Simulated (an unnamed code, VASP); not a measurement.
# Cross-check of MoO2F2 between VASP and the unnamed code, part 2 of 2

One calculation is typed for both programs; each brings its own data sets. How far apart do they land? Of the first pair: The structure shown is the start of the unnamed-code relaxation below; VASP solves that cell, so the two are compared at the walk's first step.

VASP 6.6.1 and the unnamed code.

So far: Set-up; the unnamed code: relaxation, PBE; VASP: single point, PBE, start cell, pair 1.

## Step 3: VASP: single point, PBE, start cell, pair 1 (continued)

Level of this step: PBE, no spin polarisation; plane waves and PAW (Mo_sv, F, O) (VASP).

Numbers of over 12 decimals in the logs are rounded to 6 here.

Parts of OUTCAR (step 3):

```text
ion  position               nearest neighbor table
   1  0.000  0.000  0.317-   5 1.74   4 1.74   2 1.84   3 1.84   5 2.08   4 2.08
   2  0.932  0.068  0.259-   1 1.84
   3  0.932  0.068  0.375-   1 1.84
   4  0.455  0.042  0.317-   1 1.74   1 2.08
   5  0.958  0.545  0.317-   1 1.74   1 2.08

  LATTYP: Found a base centered orthorhombic cell.
 ALAT       =     5.3657042418
 B/A-ratio  =     1.0042062485
 C/A-ratio  =     5.7776203464

 Subroutine GETGRP returns: Found  4 space group operations
 (whereof  2 operations were pure point group operations)

The static configuration has the point symmetry C_1h.
 The point group associated with its full space group is C_2v.

 Found     16 irreducible k-points:

   k-points           NKPTS =     16   k-points in BZ     NKDIM =     16   number of bands    NBANDS=     26

   dimension x,y,z NGX =    28 NGY =   28 NGZ =  240
   dimension x,y,z NGXF=    56 NGYF=   56 NGZF=  480

   ENCUT  =  520.0 eV  38.22 Ry    6.18 a.u.   7.07  7.07 57.64*2*pi/ulx,y,z

   NELECT =      40.0000    total number of electrons

 k-points in reciprocal lattice and weights: Automatic mesh
   0.00000000  0.00000000  0.00000000       0.020
   0.14285714 -0.00000000  0.00000000       0.082
   0.28571429 -0.00000000  0.00000000       0.082
   0.42857143  0.00000000  0.00000000       0.082
   0.14285714  0.14285714  0.00000000       0.041
   0.28571429  0.14285714  0.00000000       0.082
   0.42857143  0.14285714  0.00000000       0.082
  -0.42857143  0.14285714  0.00000000       0.082
  -0.28571429  0.14285714  0.00000000       0.082
[...]
0.42857143  0.42857143  0.00000000       0.041
  -0.42857143  0.42857143  0.00000000       0.041

 dipolmoment           0.000000      0.000000      0.000002 electrons x Angstroem

 average (electrostatic) potential at core
       1 -89.9298       2 -85.4329       3 -85.4329       4 -81.7765       5 -81.7765

 E-fermi :  -6.3315

 k-point     1 :       0.0000    0.0000    0.0000
  band No.  band energies     occupation
    ...
     16      -9.6343      2.00000
     17      -9.2150      2.00000
     18      -9.1517      2.00000
     19      -9.0358      2.00000
     20      -8.9805      2.00000
     21      -5.1353      0.00000
     22      -4.6842      0.00000
     23      -4.5896      0.00000
     24      -2.0435      0.00000
     25      -1.2960      0.00000
    ...

 k-point     2 :       0.1429   -0.0000    0.0000
  band No.  band energies     occupation
    ...
     16      -9.5697      2.00000
     17      -9.4669      2.00000
     18      -9.1174      2.00000
     19      -8.8938      2.00000
     20      -8.7857      2.00000
     21      -5.0099      0.00000
     22      -4.6617      0.00000
     23      -4.3742      0.00000
     24      -1.6418      0.00000
     25      -0.8340      0.00000
    ...

 k-point     3 :       0.2857   -0.0000    0.0000
  band No.  band energies     occupation
    ...
     16      -9.7961      2.00000
     17      -9.3482      2.00000
     18      -9.0989      2.00000
     19      -8.8218      2.00000
     20      -8.6100      2.00000
     21      -4.6448      0.00000
     22      -4.2779      0.00000
     23      -3.7842      0.00000
     24      -1.5422      0.00000
     25       0.2867      0.00000
    ...

  Total        4.1648891      4.1650276      3.1975297      0.0166295      0.0000000     -0.0000000
  in kB       14.8899044     14.8903995     11.4314957      0.0594521      0.0000000     -0.0000000
  external PRESSURE =      13.7372665 kB  Pullay stress =       0.0000000 kB

  energy-cutoff  :      520.00
  volume of cell :      448.15
      direct lattice vectors                 reciprocal lattice vectors
     3.802114000  0.000000000  0.000000000     0.263011577  0.001103975  0.000000000
    -0.015959000  3.802080000  0.000000000     0.000000000  0.263013929  0.000000000
     0.000000000  0.000000000 31.001002000     0.000000000  0.000000000  0.032257022

 POSITION                                       TOTAL-FORCE (eV/Angst)
 -----------------------------------------------------------------------------------
      0.00000      0.00000      9.83259         0.457728     -0.455811      0.000000
      3.54231      0.25872      8.03234        -0.170437      0.169723     -0.927023
      3.54231      0.25872     11.63284        -0.170437      0.169723      0.927023
      1.72795      0.15800      9.83259         0.046482      0.163533     -0.000000
      3.63541      2.07349      9.83259        -0.163337     -0.047168     -0.000000
 -----------------------------------------------------------------------------------
    total drift:                                0.000498     -0.000522      0.000533

  FREE ENERGIE OF THE ION-ELECTRON SYSTEM (eV)
  ---------------------------------------------------
  free  energy   TOTEN  =       -35.6678596497 eV

  energy  without entropy=      -35.6678596497  energy(sigma->0) =      -35.66785965

 vacuum level on the upper side and lower side of the slab         1.395         1.395

 total charge
# of ion       s       p       d       tot
------------------------------------------
    1        2.432   6.418   3.768  12.618
    2        1.751   4.318   0.000   6.069
    3        1.751   4.318   0.000   6.069
    4        1.589   3.482   0.000   5.071
    5        1.589   3.482   0.000   5.071
--------------------------------------------------
tot          9.112  22.018   3.768  34.898

[... 3 further parts left out ...]
```

This run has no spin polarisation, so a moment on Mo, if there is one, isn't seen. The gap is read on the k-mesh alone, so it is an upper bound where the band edges lie off the mesh.

## Step 4: Differences

Known differences besides the potentials themselves: the unnamed code cuts the interaction across the vacuum, VASP repeats the sheet with a dipole correction (LDIPOL); the cutoff is 420 eV in the unnamed code and 520 eV in VASP. Total energies have different zeros and are not compared.

Forces (eV/Å; atoms numbered as in POSCAR):

```tsv
atom	unnamed code x, y, z	VASP x, y, z
Mo1	0.470, -0.468, 0.000	0.458, -0.456, 0.000
F2	-0.149, 0.148, -0.735	-0.170, 0.170, -0.927
F3	-0.149, 0.148, 0.735	-0.170, 0.170, 0.927
O4	-0.004, 0.168, 0.000	0.046, 0.164, 0.000
O5	-0.168, 0.003, 0.000	-0.163, -0.047, 0.000
```

The forces differ by 73 meV/Å r.m.s., which is 18.7 % of the r.m.s. force of 0.392 eV/Å (both taken over all components). Where the cell holds vacuum, a pressure given here is an average over it and none of the material.

## Step 5: unnamed code: relaxation, PBE

This run makes the geometry at which the two programs are then compared.

The structure compared here is the end of the unnamed-code relaxation.

This is the run of step 2 again, met here at its other cell.

## Step 6: VASP: single point, PBE, relaxed cell, pair 2

The same cell, functional, mesh and smearing now go to VASP, with its own data sets.

Contents of INCAR:

```
SYSTEM = MoO2F2
PREC = Accurate
ENCUT = 520
EDIFF = 1E-06
NELM = 120
ISMEAR = -1
SIGMA = 0.05
LREAL = .FALSE.
ALGO = Normal
GGA = PE
NBANDS = 26
LASPH = .TRUE.
LORBIT = 11
LWAVE = .FALSE.
LCHARG = .FALSE.
ISIF = 2
LDIPOL = .TRUE.
IDIPOL = 3
DIPOL = 0.5 0.5 0.317
LVHAR = .TRUE.
GGA_COMPAT = .FALSE.
EFERMI = MIDGAP
NELMDL = -8
KPAR = 2
```

Contents of POSCAR:

```
MoO2F2
1.0
    4.0043688988      0.0017534485      0.0000000000
   -0.0150540389      4.0043409855      0.0000000000
    0.0000000000      0.0000000000     31.0010021067
Mo F O
1 2 2
Direct
    0.0169050229      0.9830949771      0.3171700786
    0.9238356226      0.0761643774      0.2598024015
    0.9238356226      0.0761643774      0.3745377557
    0.4446912238      0.0322720619      0.3171700786
    0.9677279381      0.5553087762      0.3171700786
```

Contents of KPOINTS:

```
Automatic mesh
0
Gamma
7 7 1
0 0 0
```

Potentials, in the order of the species: Mo_sv, F and O (PBE family, release 64).

Started as:

```
> mpirun -np 2 vasp_std
```

Log:

```text
[... set-up lines as in an earlier step ...]
 entering main loop
       N       E                     dE             d eps       ncg     rms          rms(c)
DAV:   1     0.394606348071E+03    0.39461E+03   -0.17776E+04  1088   0.113E+03
DAV:   2     0.253128655407E+02   -0.36929E+03   -0.35716E+03  1304   0.265E+02
DAV:   3    -0.437993055457E+02   -0.69112E+02   -0.68920E+02   946   0.126E+02
DAV:   4    -0.454189103463E+02   -0.16196E+01   -0.16096E+01  1128   0.205E+01
[...]
DAV:  23    -0.358757245322E+02   -0.28694E-05   -0.43941E-08   604   0.875E-04    0.311E-04
DAV:  24    -0.358757256598E+02   -0.11276E-05   -0.21337E-08   586   0.671E-04    0.138E-04
DAV:  25    -0.358757258339E+02   -0.17409E-06   -0.69737E-09   514   0.442E-04
   1 F= -.35875726E+02 E0= -.35875726E+02  d E =-.918302E-14
```

Parts of OUTCAR (step 6):

```text
  Total        0.0542860      0.0542800      0.4903888     -0.0007211      0.0000000      0.0000000
  in kB        0.1749674      0.1749478      1.5805549     -0.0023241      0.0000000      0.0000000
  external PRESSURE =       0.6434900 kB  Pullay stress =       0.0000000 kB

 POSITION                                       TOTAL-FORCE (eV/Angst)
 -----------------------------------------------------------------------------------
      0.05289      3.93668      9.83259        -0.028977      0.028856     -0.000000
      3.69823      0.30661      8.05413        -0.029606      0.029482     -0.176655
      3.69823      0.30661     11.61105        -0.029606      0.029482      0.176655
      1.78022      0.13001      9.83259         0.083506     -0.004332     -0.000000
      3.86678      2.22534      9.83259         0.004682     -0.083487     -0.000000
 -----------------------------------------------------------------------------------
    total drift:                                0.001185     -0.001180     -0.000337

  FREE ENERGIE OF THE ION-ELECTRON SYSTEM (eV)
  ---------------------------------------------------
  free  energy   TOTEN  =       -35.8757258339 eV

  energy  without entropy=      -35.8757258339  energy(sigma->0) =      -35.87572583

[... 1 part as in an earlier step ...]

[... 2 further parts left out ...]
[key lines of the parts left out:]
E-fermi :  -6.1578
```

## Step 7: Comparison

Compared:

```tsv
quantity	unnamed code	VASP	difference
gap on the k mesh (eV)	3.146	3.146	0.000
```

Forces (eV/Å; atoms numbered as in POSCAR):

```tsv
atom	unnamed code x, y, z	VASP x, y, z
Mo1	-0.002, 0.002, 0.000	-0.029, 0.029, 0.000
F2	0.000, 0.000, 0.001	-0.030, 0.029, -0.177
F3	0.000, 0.000, -0.001	-0.030, 0.029, 0.177
O4	0.002, 0.000, 0.000	0.084, -0.004, 0.000
O5	0.000, -0.002, 0.000	0.005, -0.083, 0.000
```

The forces differ by 74 meV/Å r.m.s., where the r.m.s. force is 0.001 eV/Å in the unnamed code and 0.074 eV/Å in VASP: the atoms lie near their places of rest in the unnamed code, so a percentage would say little (all taken over all components). A gap on the mesh is an upper bound, since the band edges may lie between its points. Where the cell holds vacuum, a pressure given here is an average over it and none of the material.

## Step 8: Outcome

```json
{"r.m.s. force difference (single point, PBE, start cell, pair 1)": "19 % of the r.m.s. force", "r.m.s. force difference (single point, PBE, relaxed cell, pair 2)": "74 meV/Å"}
```

The r.m.s. force difference is 19 % of the r.m.s. force (single point, PBE, start cell, pair 1), beyond the 3 % picked in this series as the mark of a large difference. What causes the difference of the single point, PBE, start cell, pair 1 pair stays open here. What causes the difference of the single point, PBE, relaxed cell, pair 2 pair stays open here. Such differences can come from data sets, numerical settings and the points named under the comparisons, not from the functional's error against experiment.

[Lines on the potential files, build, host, timing and source positions are cut from VASP's logs without a mark.]

[Logs are printed without paths, hosts, clocks, repeated set-up lines and the standing remarks that a program may print on its own settings, such as how far it seeks lower states.]

[Hosts, paths, dates, database ids (printed as entryN), source tags and the programs' standing remarks are cut or masked in the printed files.]

[VASP runs that did not converge can be left out without a line of their own.]
